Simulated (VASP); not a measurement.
IrRu:

```
CELL_PARAMETERS angstrom
2.72491 0.00000 0.00000
-1.36246 2.35984 0.00000
0.00000 0.00000 4.33070
ATOMIC_POSITIONS crystal
Ir 0.00000 0.00000 0.50000
Ru 0.66667 0.33333 0.00000
```

The cell comes from a database or a generator and needn't be the stable form of this composition.

| Item | Value |
| --- | --- |
| Program | VASP 6.6.1 |
| Task | relaxation of cell and atoms |
| Functional | SCAN |
| Potentials or basis | VASP PAW PBE potentials, release 64 (Ir, Ru_pv) |
| Cutoff | 600 eV |
| k mesh | 11 × 11 × 6 |
| Occupations | methfessel-paxton, width 0.1 eV |
| Spin | no spin polarisation |

At the start: pressure -11.9 GPa; volume 13.92 Å³/atom.

Where does the relaxation end?

Over 7 steps the energy falls by 18.7 meV/atom and the volume is 13.47 Å³/atom (-3.3 %); space group P-6m2 (No. 187, to 0.05 Å).

The path:
```
step  energy change (eV)  largest force (eV/Å)  pressure (GPa)  volume (Å³)
   1              0.0000                0.0000          -11.93        27.85
   2              0.4989                0.0000           63.76        23.87
   3             -0.0373                0.0000           -0.39        26.96
   4             -0.0373                0.0000           -0.08        26.94
   5             -0.0374                0.0000            0.18        26.92
   6             -0.0372                0.0000           -0.57        26.97
   7             -0.0374                0.0000           -0.03        26.94
```

Final structure:
```
Ir Ru
1.0
     2.69603    0.00000    0.00000
    -1.34802    2.33483    0.00000
     0.00000    0.00000    4.27897
Ir Ru
1 1
Direct
  0.00000 0.00000 0.50000
  0.66667 0.33333 0.00000
```

Caveat: the PAW data sets were made with another functional, which shifts forces and pressure a little.

The SCAN cell relaxation behind this (2 atoms in its input) took 4.9 min (wall time) on one MPI rank of Intel Xeon 6975P-C (Granite Rapids). Launch command: `mpirun -np 1 vasp_std > vasp.out`. The host was shared, so the time is rough.
